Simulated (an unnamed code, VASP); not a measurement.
# GaP: VASP beside the unnamed code, part 2 of 3

Aim: how closely do two programs agree when they are given the same cell, functional and k mesh? The cell is taken from a series of runs on this material, whose earlier steps may have relaxed, scaled, displaced or heated it; both programs get it as it stands.

VASP 6.6.1 and the unnamed code.

So far, gap on the k-mesh: step 4 (side by side) 1.87.

## 5. The unnamed code: single point, r2SCAN, spin-orbit coupling, pair 2

Level of this step: the unnamed code beside VASP: Kohn-Sham DFT, plane waves, r2SCAN, spin-orbit coupling (unnamed code).

With cell and atoms fixed, the geometry can't cause a difference; cores, projectors, grids and the points listed under the comparison can. The cell compared in this pair holds 39.24 Å³, against 40.50 Å³ for the pair before.

The cell is taken from a series of runs on this material, whose earlier steps may have relaxed, scaled, displaced or heated it; both programs get it as it stands.

Contents of input.yaml:

```yaml
crystal:
  lattice:
    - [0.0523863355, 2.7236199999, 2.7236199999]
    - [2.7236199999, 0.0523863355, 2.7236199999]
    - [2.7236199999, 2.7236199999, 0.0523863355]
  atoms:
    - { symbol: Ga, position: [-0.0013508192, -0.0013508192, -0.0013508192] }
    - { symbol: P, position: [0.7513508192, 0.7513508192, 0.7513508192] }
kpoints:
  mp_grid: { grid: [8, 8, 8] }
hamiltonian:
  xc: r2scan
  pseudopotentials: { kind: paw_fr, paw: { folder: soft_1 } }
scf:
  occupations: { method: gaussian, width: 0.01 }
  n_extra_bands: 16
output:
  eigenvalues: true
  eigenstates:
    kpoints:
      - [-0.000816197, 0.448042293, 0.448042293]
      - [-0.000749496, 0.451510114, 0.451510114]
      - [0.002651624, 0.448108994, 0.451510114]
      - [0.002651624, 0.451510114, 0.448108994]
      - [0.001683087, 0.450541577, 0.452946532]
      - [-0.003221152, 0.450447249, 0.448042293]
      - [0.001683087, 0.452946532, 0.450541577]
      - [-0.003221152, 0.448042293, 0.450447249]
      - [0.004088042, 0.450541577, 0.450541577]
      - [-0.000816197, 0.445637338, 0.450447249]
      - [0.003226607, 0.452085097, 0.452085097]
      - [-0.000777687, 0.448080803, 0.452008078]
      - [-0.000777687, 0.452008078, 0.448080803]
      - [0.003149588, 0.448080803, 0.448080803]
      - [-0.000882897, 0.444574473, 0.444574473]
      - [-0.004284017, 0.447975593, 0.444574473]
      - [-0.004284017, 0.444574473, 0.447975593]
      - [-0.003315481, 0.44554301, 0.443138054]
      - [0.001588759, 0.445637338, 0.448042293]
      - [-0.003315481, 0.443138054, 0.44554301]
      - [0.001588759, 0.448042293, 0.445637338]
      - [-0.005720436, 0.44554301, 0.44554301]
      - [-0.000816197, 0.450447249, 0.445637338]
      - [-0.004859001, 0.44399949, 0.44399949]
      - [-0.000854706, 0.448003784, 0.444076508]
      - [-0.000854706, 0.444076508, 0.448003784]
      - [-0.004781982, 0.448003784, 0.448003784]
      - [-0.00056607, 0.461046621, 0.461046621]
      - [0.012188131, 0.44829242, 0.461046621]
      - [0.012188131, 0.461046621, 0.44829242]
      - [0.008556118, 0.457414608, 0.46643319]
      - [-0.009834779, 0.457060876, 0.448042293]
      - [0.008556118, 0.46643319, 0.457414608]
      - [-0.009834779, 0.448042293, 0.457060876]
      - [0.0175747, 0.457414608, 0.457414608]
      - [-0.000816197, 0.439023711, 0.457060876]
      - [0.014344318, 0.463202808, 0.463202808]
      - [-0.000671786, 0.448186704, 0.462913987]
      - [-0.000671786, 0.462913987, 0.448186704]
      - [0.014055497, 0.448186704, 0.448186704]
      - [-0.001066323, 0.435037966, 0.435037966]
      - [-0.013820524, 0.447792167, 0.435037966]
      - [-0.013820524, 0.435037966, 0.447792167]
      - [-0.010188511, 0.438669979, 0.429651397]
      - [0.008202385, 0.439023711, 0.448042293]
      - [-0.010188511, 0.429651397, 0.438669979]
      - [0.008202385, 0.448042293, 0.439023711]
      - [-0.019207093, 0.438669979, 0.438669979]
      - [-0.000816197, 0.457060876, 0.439023711]
      - [-0.015976711, 0.432881779, 0.432881779]
      - [-0.000960607, 0.447897883, 0.4331706]
      - [-0.000960607, 0.4331706, 0.447897883]
      - [-0.01568789, 0.447897883, 0.447897883]
      - [0.0, 0.5, 0.0]
      - [6.67e-05, 0.503467821, 0.003467821]
      - [0.003467821, 0.5000667, 0.003467821]
      - [0.003467821, 0.503467821, 6.67e-05]
      - [0.002499284, 0.502499284, 0.004904239]
      - [-0.002404955, 0.502404955, 0.0]
      - [0.002499284, 0.504904239, 0.002499284]
      - [-0.002404955, 0.5, 0.002404955]
      - [0.004904239, 0.502499284, 0.002499284]
      - [0.0, 0.497595045, 0.002404955]
      - [0.004042804, 0.504042804, 0.004042804]
      - [3.8509e-05, 0.500038509, 0.003965785]
      - [3.8509e-05, 0.503965785, 3.8509e-05]
      - [0.003965785, 0.500038509, 3.8509e-05]
      - [-6.67e-05, 0.496532179, -0.003467821]
      - [-0.003467821, 0.4999333, -0.003467821]
      - [-0.003467821, 0.496532179, -6.67e-05]
      - [-0.002499284, 0.497500716, -0.004904239]
      - [0.002404955, 0.497595045, 0.0]
      - [-0.002499284, 0.495095761, -0.002499284]
      - [0.002404955, 0.5, -0.002404955]
      - [-0.004904239, 0.497500716, -0.002499284]
      - [0.0, 0.502404955, -0.002404955]
      - [-0.004042804, 0.495957196, -0.004042804]
      - [-3.8509e-05, 0.499961491, -0.003965785]
      - [-3.8509e-05, 0.496034215, -3.8509e-05]
      - [-0.003965785, 0.499961491, -3.8509e-05]
      - [0.000250126, 0.513004328, 0.013004328]
      - [0.013004328, 0.500250126, 0.013004328]
      - [0.013004328, 0.513004328, 0.000250126]
      - [0.009372314, 0.509372314, 0.018390896]
      - [-0.009018582, 0.509018582, 0.0]
      - [0.009372314, 0.518390896, 0.009372314]
      - [-0.009018582, 0.5, 0.009018582]
      - [0.018390896, 0.509372314, 0.009372314]
      - [0.0, 0.490981418, 0.009018582]
      - [0.015160515, 0.515160515, 0.015160515]
      - [0.000144411, 0.500144411, 0.014871694]
      - [0.000144411, 0.514871694, 0.000144411]
      - [0.014871694, 0.500144411, 0.000144411]
      - [-0.000250126, 0.486995672, -0.013004328]
      - [-0.013004328, 0.499749874, -0.013004328]
      - [-0.013004328, 0.486995672, -0.000250126]
      - [-0.009372314, 0.490627686, -0.018390896]
      - [0.009018582, 0.490981418, 0.0]
      - [-0.009372314, 0.481609104, -0.009372314]
      - [0.009018582, 0.5, -0.009018582]
      - [-0.018390896, 0.490627686, -0.009372314]
      - [0.0, 0.509018582, -0.009018582]
      - [-0.015160515, 0.484839485, -0.015160515]
      - [-0.000144411, 0.499855589, -0.014871694]
      - [-0.000144411, 0.485128306, -0.000144411]
      - [-0.014871694, 0.499855589, -0.000144411]
      - [0.5, 0.5, 0.5]
      - [0.5000667, 0.503467821, 0.503467821]
      - [0.503467821, 0.5000667, 0.503467821]
      - [0.503467821, 0.503467821, 0.5000667]
      - [0.502499284, 0.502499284, 0.504904239]
      - [0.497595045, 0.502404955, 0.5]
      - [0.502499284, 0.504904239, 0.502499284]
      - [0.497595045, 0.5, 0.502404955]
      - [0.504904239, 0.502499284, 0.502499284]
      - [0.5, 0.497595045, 0.502404955]
      - [0.504042804, 0.504042804, 0.504042804]
      - [0.500038509, 0.500038509, 0.503965785]
      - [0.500038509, 0.503965785, 0.500038509]
      - [0.503965785, 0.500038509, 0.500038509]
      - [0.4999333, 0.496532179, 0.496532179]
      - [0.496532179, 0.4999333, 0.496532179]
      - [0.496532179, 0.496532179, 0.4999333]
      - [0.497500716, 0.497500716, 0.495095761]
      - [0.502404955, 0.497595045, 0.5]
      - [0.497500716, 0.495095761, 0.497500716]
      - [0.502404955, 0.5, 0.497595045]
      - [0.495095761, 0.497500716, 0.497500716]
      - [0.5, 0.502404955, 0.497595045]
      - [0.495957196, 0.495957196, 0.495957196]
      - [0.499961491, 0.499961491, 0.496034215]
      - [0.499961491, 0.496034215, 0.499961491]
      - [0.496034215, 0.499961491, 0.499961491]
      - [0.500250126, 0.513004328, 0.513004328]
      - [0.513004328, 0.500250126, 0.513004328]
      - [0.513004328, 0.513004328, 0.500250126]
      - [0.509372314, 0.509372314, 0.518390896]
      - [0.490981418, 0.509018582, 0.5]
      - [0.509372314, 0.518390896, 0.509372314]
      - [0.490981418, 0.5, 0.509018582]
      - [0.518390896, 0.509372314, 0.509372314]
      - [0.5, 0.490981418, 0.509018582]
      - [0.515160515, 0.515160515, 0.515160515]
      - [0.500144411, 0.500144411, 0.514871694]
      - [0.500144411, 0.514871694, 0.500144411]
      - [0.514871694, 0.500144411, 0.500144411]
      - [0.499749874, 0.486995672, 0.486995672]
      - [0.486995672, 0.499749874, 0.486995672]
      - [0.486995672, 0.486995672, 0.499749874]
      - [0.490627686, 0.490627686, 0.481609104]
      - [0.509018582, 0.490981418, 0.5]
      - [0.490627686, 0.481609104, 0.490627686]
      - [0.509018582, 0.5, 0.490981418]
      - [0.481609104, 0.490627686, 0.490627686]
      - [0.5, 0.509018582, 0.490981418]
      - [0.484839485, 0.484839485, 0.484839485]
      - [0.499855589, 0.499855589, 0.485128306]
      - [0.499855589, 0.485128306, 0.499855589]
      - [0.485128306, 0.499855589, 0.499855589]
      - [0.0, 0.0, 0.0]
      - [6.67e-05, 0.003467821, 0.003467821]
      - [0.003467821, 6.67e-05, 0.003467821]
      - [0.003467821, 0.003467821, 6.67e-05]
      - [0.002499284, 0.002499284, 0.004904239]
      - [-0.002404955, 0.002404955, 0.0]
      - [0.002499284, 0.004904239, 0.002499284]
      - [-0.002404955, 0.0, 0.002404955]
      - [0.004904239, 0.002499284, 0.002499284]
      - [0.0, -0.002404955, 0.002404955]
      - [0.004042804, 0.004042804, 0.004042804]
      - [3.8509e-05, 3.8509e-05, 0.003965785]
      - [3.8509e-05, 0.003965785, 3.8509e-05]
      - [0.003965785, 3.8509e-05, 3.8509e-05]
      - [-6.67e-05, -0.003467821, -0.003467821]
      - [-0.003467821, -6.67e-05, -0.003467821]
      - [-0.003467821, -0.003467821, -6.67e-05]
      - [-0.002499284, -0.002499284, -0.004904239]
      - [0.002404955, -0.002404955, 0.0]
      - [-0.002499284, -0.004904239, -0.002499284]
      - [0.002404955, 0.0, -0.002404955]
      - [-0.004904239, -0.002499284, -0.002499284]
      - [0.0, 0.002404955, -0.002404955]
      - [-0.004042804, -0.004042804, -0.004042804]
      - [-3.8509e-05, -3.8509e-05, -0.003965785]
      - [-3.8509e-05, -0.003965785, -3.8509e-05]
      - [-0.003965785, -3.8509e-05, -3.8509e-05]
      - [0.000250126, 0.013004328, 0.013004328]
      - [0.013004328, 0.000250126, 0.013004328]
      - [0.013004328, 0.013004328, 0.000250126]
      - [0.009372314, 0.009372314, 0.018390896]
      - [-0.009018582, 0.009018582, 0.0]
      - [0.009372314, 0.018390896, 0.009372314]
      - [-0.009018582, 0.0, 0.009018582]
      - [0.018390896, 0.009372314, 0.009372314]
      - [0.0, -0.009018582, 0.009018582]
      - [0.015160515, 0.015160515, 0.015160515]
      - [0.000144411, 0.000144411, 0.014871694]
      - [0.000144411, 0.014871694, 0.000144411]
      - [0.014871694, 0.000144411, 0.000144411]
      - [-0.000250126, -0.013004328, -0.013004328]
      - [-0.013004328, -0.000250126, -0.013004328]
      - [-0.013004328, -0.013004328, -0.000250126]
      - [-0.009372314, -0.009372314, -0.018390896]
      - [0.009018582, -0.009018582, 0.0]
      - [-0.009372314, -0.018390896, -0.009372314]
      - [0.009018582, 0.0, -0.009018582]
      - [-0.018390896, -0.009372314, -0.009372314]
      - [0.0, 0.009018582, -0.009018582]
      - [-0.015160515, -0.015160515, -0.015160515]
      - [-0.000144411, -0.000144411, -0.014871694]
      - [-0.000144411, -0.014871694, -0.000144411]
      - [-0.014871694, -0.000144411, -0.000144411]
      - [0.0, 0.0, 0.0]
      - [6.67e-05, 0.003467821, 0.003467821]
      - [0.003467821, 6.67e-05, 0.003467821]
      - [0.003467821, 0.003467821, 6.67e-05]
      - [0.002499284, 0.002499284, 0.004904239]
      - [-0.002404955, 0.002404955, 0.0]
      - [0.002499284, 0.004904239, 0.002499284]
      - [-0.002404955, 0.0, 0.002404955]
      - [0.004904239, 0.002499284, 0.002499284]
      - [0.0, -0.002404955, 0.002404955]
      - [0.004042804, 0.004042804, 0.004042804]
      - [3.8509e-05, 3.8509e-05, 0.003965785]
      - [3.8509e-05, 0.003965785, 3.8509e-05]
      - [0.003965785, 3.8509e-05, 3.8509e-05]
      - [-6.67e-05, -0.003467821, -0.003467821]
      - [-0.003467821, -6.67e-05, -0.003467821]
      - [-0.003467821, -0.003467821, -6.67e-05]
      - [-0.002499284, -0.002499284, -0.004904239]
      - [0.002404955, -0.002404955, 0.0]
      - [-0.002499284, -0.004904239, -0.002499284]
      - [0.002404955, 0.0, -0.002404955]
      - [-0.004904239, -0.002499284, -0.002499284]
      - [0.0, 0.002404955, -0.002404955]
      - [-0.004042804, -0.004042804, -0.004042804]
      - [-3.8509e-05, -3.8509e-05, -0.003965785]
      - [-3.8509e-05, -0.003965785, -3.8509e-05]
      - [-0.003965785, -3.8509e-05, -3.8509e-05]
      - [0.000250126, 0.013004328, 0.013004328]
      - [0.013004328, 0.000250126, 0.013004328]
      - [0.013004328, 0.013004328, 0.000250126]
      - [0.009372314, 0.009372314, 0.018390896]
      - [-0.009018582, 0.009018582, 0.0]
      - [0.009372314, 0.018390896, 0.009372314]
      - [-0.009018582, 0.0, 0.009018582]
      - [0.018390896, 0.009372314, 0.009372314]
      - [0.0, -0.009018582, 0.009018582]
      - [0.015160515, 0.015160515, 0.015160515]
      - [0.000144411, 0.000144411, 0.014871694]
      - [0.000144411, 0.014871694, 0.000144411]
      - [0.014871694, 0.000144411, 0.000144411]
      - [-0.000250126, -0.013004328, -0.013004328]
      - [-0.013004328, -0.000250126, -0.013004328]
      - [-0.013004328, -0.013004328, -0.000250126]
      - [-0.009372314, -0.009372314, -0.018390896]
      - [0.009018582, -0.009018582, 0.0]
      - [-0.009372314, -0.018390896, -0.009372314]
      - [0.009018582, 0.0, -0.009018582]
      - [-0.018390896, -0.009372314, -0.009372314]
      - [0.0, 0.009018582, -0.009018582]
      - [-0.015160515, -0.015160515, -0.015160515]
      - [-0.000144411, -0.000144411, -0.014871694]
      - [-0.000144411, -0.014871694, -0.000144411]
      - [-0.014871694, -0.000144411, -0.000144411]
magnetization:
  noncollinear: true
  spin_orbit: true
checkpoint:
  read: start.run
  write: ck
  compress: false
  write_wavefunctions: false
  write_every: 100000
```

The run is started by

```sh
> dft run input.yaml --threads 4 --pin off --max-ram 9216MiB --backend cpu --events-out ev --progress --plain --runs-dir out
```

Numbers of over 12 decimals in the logs are rounded to 6 here.

The log of the run:

```text
[...]
Crystal: 2 atoms, lattice volume = 39.243 Å³
Basis set: ecut = 500 eV, 977 PW (Γ), exchange–correlation on 120×120×120 points (64 copies of the dense FFT grid, shifted against one another)
Bands: 34, of which v1, the nominal top of the filled ones, is band 18 counted from 1 (17 counted from 0)
Symmetry: 6 space group operations + 6 with time reversal
[...]
k-point 0: bands = [... 14 lower, 7.3512, 7.3512, 7.4004, 7.4004, 9.8451, 9.8451, 11.2783, 11.2783, ... 12 higher]
  k-point 1: bands = [... 14 lower, 6.8882, 6.8888, 7.1099, 7.1126, 10.2235, 10.2279, 11.6463, 11.6828, ... 12 higher]
  k-point 2: bands = [... 14 lower, 6.4204, 6.4213, 6.6135, 6.6170, 9.8422, 9.8456, 12.2166, 12.2289, ... 12 higher]
  k-point 64: bands = [... 14 lower, 6.1893, 6.1893, 6.2582, 6.2582, 9.7530, 9.7530, 12.4351, 12.4351, ... 12 higher]
[key lines of the parts left out:]
SCF converged after 3 iterations
Magnetization: |M| = 0.0000 μB,  M = (+0.0000, +0.0000, +0.0000) μB
Free energy (F): -4547.753124 eV
Fermi energy:    8.218209 eV
```

The job ended after 57 s (4 threads of Intel Xeon at 2.50GHz (Skylake/Cascade Lake), shared host; peak memory 0.8 GiB).

## 6. VASP: single point, r2SCAN, spin-orbit coupling, pair 2

The same cell, functional, mesh and smearing now go to VASP, with its own data sets.

Contents of INCAR:

```
SYSTEM = GaP
PREC = Accurate
ENCUT = 440
EDIFF = 1E-06
NELM = 200
ISMEAR = 0
SIGMA = 0.01
LREAL = .FALSE.
ALGO = Normal
METAGGA = R2SCAN
LASPH = .TRUE.
LNONCOLLINEAR = .TRUE.
MAGMOM = 0 0 0 0 0 0
NBANDS = 30
GGA_COMPAT = .FALSE.
LSORBIT = .TRUE.
LORBIT = 11
LWAVE = .FALSE.
LCHARG = .FALSE.
ISIF = 2
EFERMI = MIDGAP
LMIXTAU = .TRUE.
KPAR = 2
```

Contents of POSCAR:

```
GaP
1.0
    0.0523863355      2.7236199999      2.7236199999
    2.7236199999      0.0523863355      2.7236199999
    2.7236199999      2.7236199999      0.0523863355
Ga P
1 1
Direct
    0.9986491808      0.9986491808      0.9986491808
    0.7513508192      0.7513508192      0.7513508192
```

Contents of KPOINTS:

```
Automatic mesh
0
Gamma
8 8 8
0 0 0
```

Potentials, in the order of the species: Ga_d and P (PBE family, release 64).

The run is started by

```sh
> mpirun -np 2 vasp_ncl
```

The log of the run:

```text
[banner, memory and clock lines left out]
running    2 mpi-ranks, on    1 nodes
[...]
[... a notice as in an earlier step ...]

 LDA part: xc-table for (None), standard interpolation
 POSCAR, INCAR and KPOINTS ok, starting setup
[...]
entering main loop
       N       E                     dE             d eps       ncg     rms          rms(c)
DAV:   1     0.112088733404E+03    0.11209E+03   -0.78008E+03  7984   0.166E+03
DAV:   2    -0.721720129646E+01   -0.11931E+03   -0.11252E+03  7574   0.429E+02
DAV:   3    -0.231749554717E+02   -0.15958E+02   -0.15743E+02  8510   0.113E+02
DAV:   4    -0.237084296177E+02   -0.53347E+00   -0.53238E+00  8764   0.224E+01
[...]
DAV:  15    -0.214460185325E+02   -0.17121E-05   -0.53406E-06  9340   0.254E-02    0.402E-02
DAV:  16    -0.214460204337E+02   -0.19012E-05   -0.66188E-06  8014   0.342E-02    0.224E-03
DAV:  17    -0.214460212309E+02   -0.79725E-06   -0.15703E-06  6828   0.109E-02
   1 F= -.21446021E+02 E0= -.21446021E+02  d E =0.000000E+00  mag=    -0.0000     0.0000    -0.0000
```

From OUTCAR (step 6):

```text
  Total        0.7029196      0.7029196      0.7029196     -0.3647234     -0.3647234     -0.3647234
  in kB       28.6985046     28.6985046     28.6985046    -14.8907724    -14.8907724    -14.8907724
  external PRESSURE =      28.6985046 kB  Pullay stress =       0.0000000 kB

 POSITION                                       TOTAL-FORCE (eV/Angst)
 -----------------------------------------------------------------------------------
      5.49220      5.49220      5.49220        -0.000479     -0.000479     -0.000479
      4.13215      4.13215      4.13215         0.000479      0.000479      0.000479
 -----------------------------------------------------------------------------------
    total drift:                               -0.002494     -0.002494     -0.002494

  FREE ENERGIE OF THE ION-ELECTRON SYSTEM (eV)
  ---------------------------------------------------
  free  energy   TOTEN  =       -21.4460212309 eV

  energy  without entropy=      -21.4460212309  energy(sigma->0) =      -21.44602123

 magnetization (x)
# of ion       s       p       d       tot
------------------------------------------
    1        0.000  -0.000   0.000  -0.000
    2        0.000   0.000   0.000   0.000
--------------------------------------------------
tot          0.000  -0.000   0.000   0.000

 magnetization (y)
# of ion       s       p       d       tot
------------------------------------------
    1       -0.000   0.000  -0.000   0.000
    2       -0.000   0.000   0.000  -0.000
--------------------------------------------------
tot         -0.000   0.000  -0.000  -0.000

 magnetization (z)
# of ion       s       p       d       tot
------------------------------------------
    1       -0.000  -0.000   0.000  -0.000
    2        0.000   0.000   0.000   0.000
--------------------------------------------------
tot         -0.000   0.000   0.000  -0.000

[... 3 further parts left out ...]
[key lines of the parts left out:]
E-fermi :   5.7230
```

The run ends at a pressure of 2.87 GPa, with forces up to 8.3e-4 eV/Å.

## 7. Comparison

What differs besides the data sets and the points named for the pairs above, as far as they apply: the cutoff is 500 eV in the unnamed code and 440 eV in VASP. Total energies have different zeros and are not compared.

The two programs side by side:

| quantity | unnamed code | VASP | difference |
| --- | --- | --- | --- |
| gap on the k mesh (eV) | 1.636 | 1.639 | -0.003 |

A gap on the mesh is an upper bound, since the band edges may lie between its points.

[end of part 2 of 3]

[Lines on the potential files, build, host, timing and source positions are cut from VASP's logs without a mark.]

[Logs are printed without paths, hosts, clocks, repeated set-up lines and the standing remarks that a program may print on its own settings, such as how far it seeks lower states.]

[Hosts, paths, dates, database ids (printed as entryN), source tags and the programs' standing remarks are cut or masked in the printed files.]

[VASP runs that did not converge can be left out without a line of their own.]
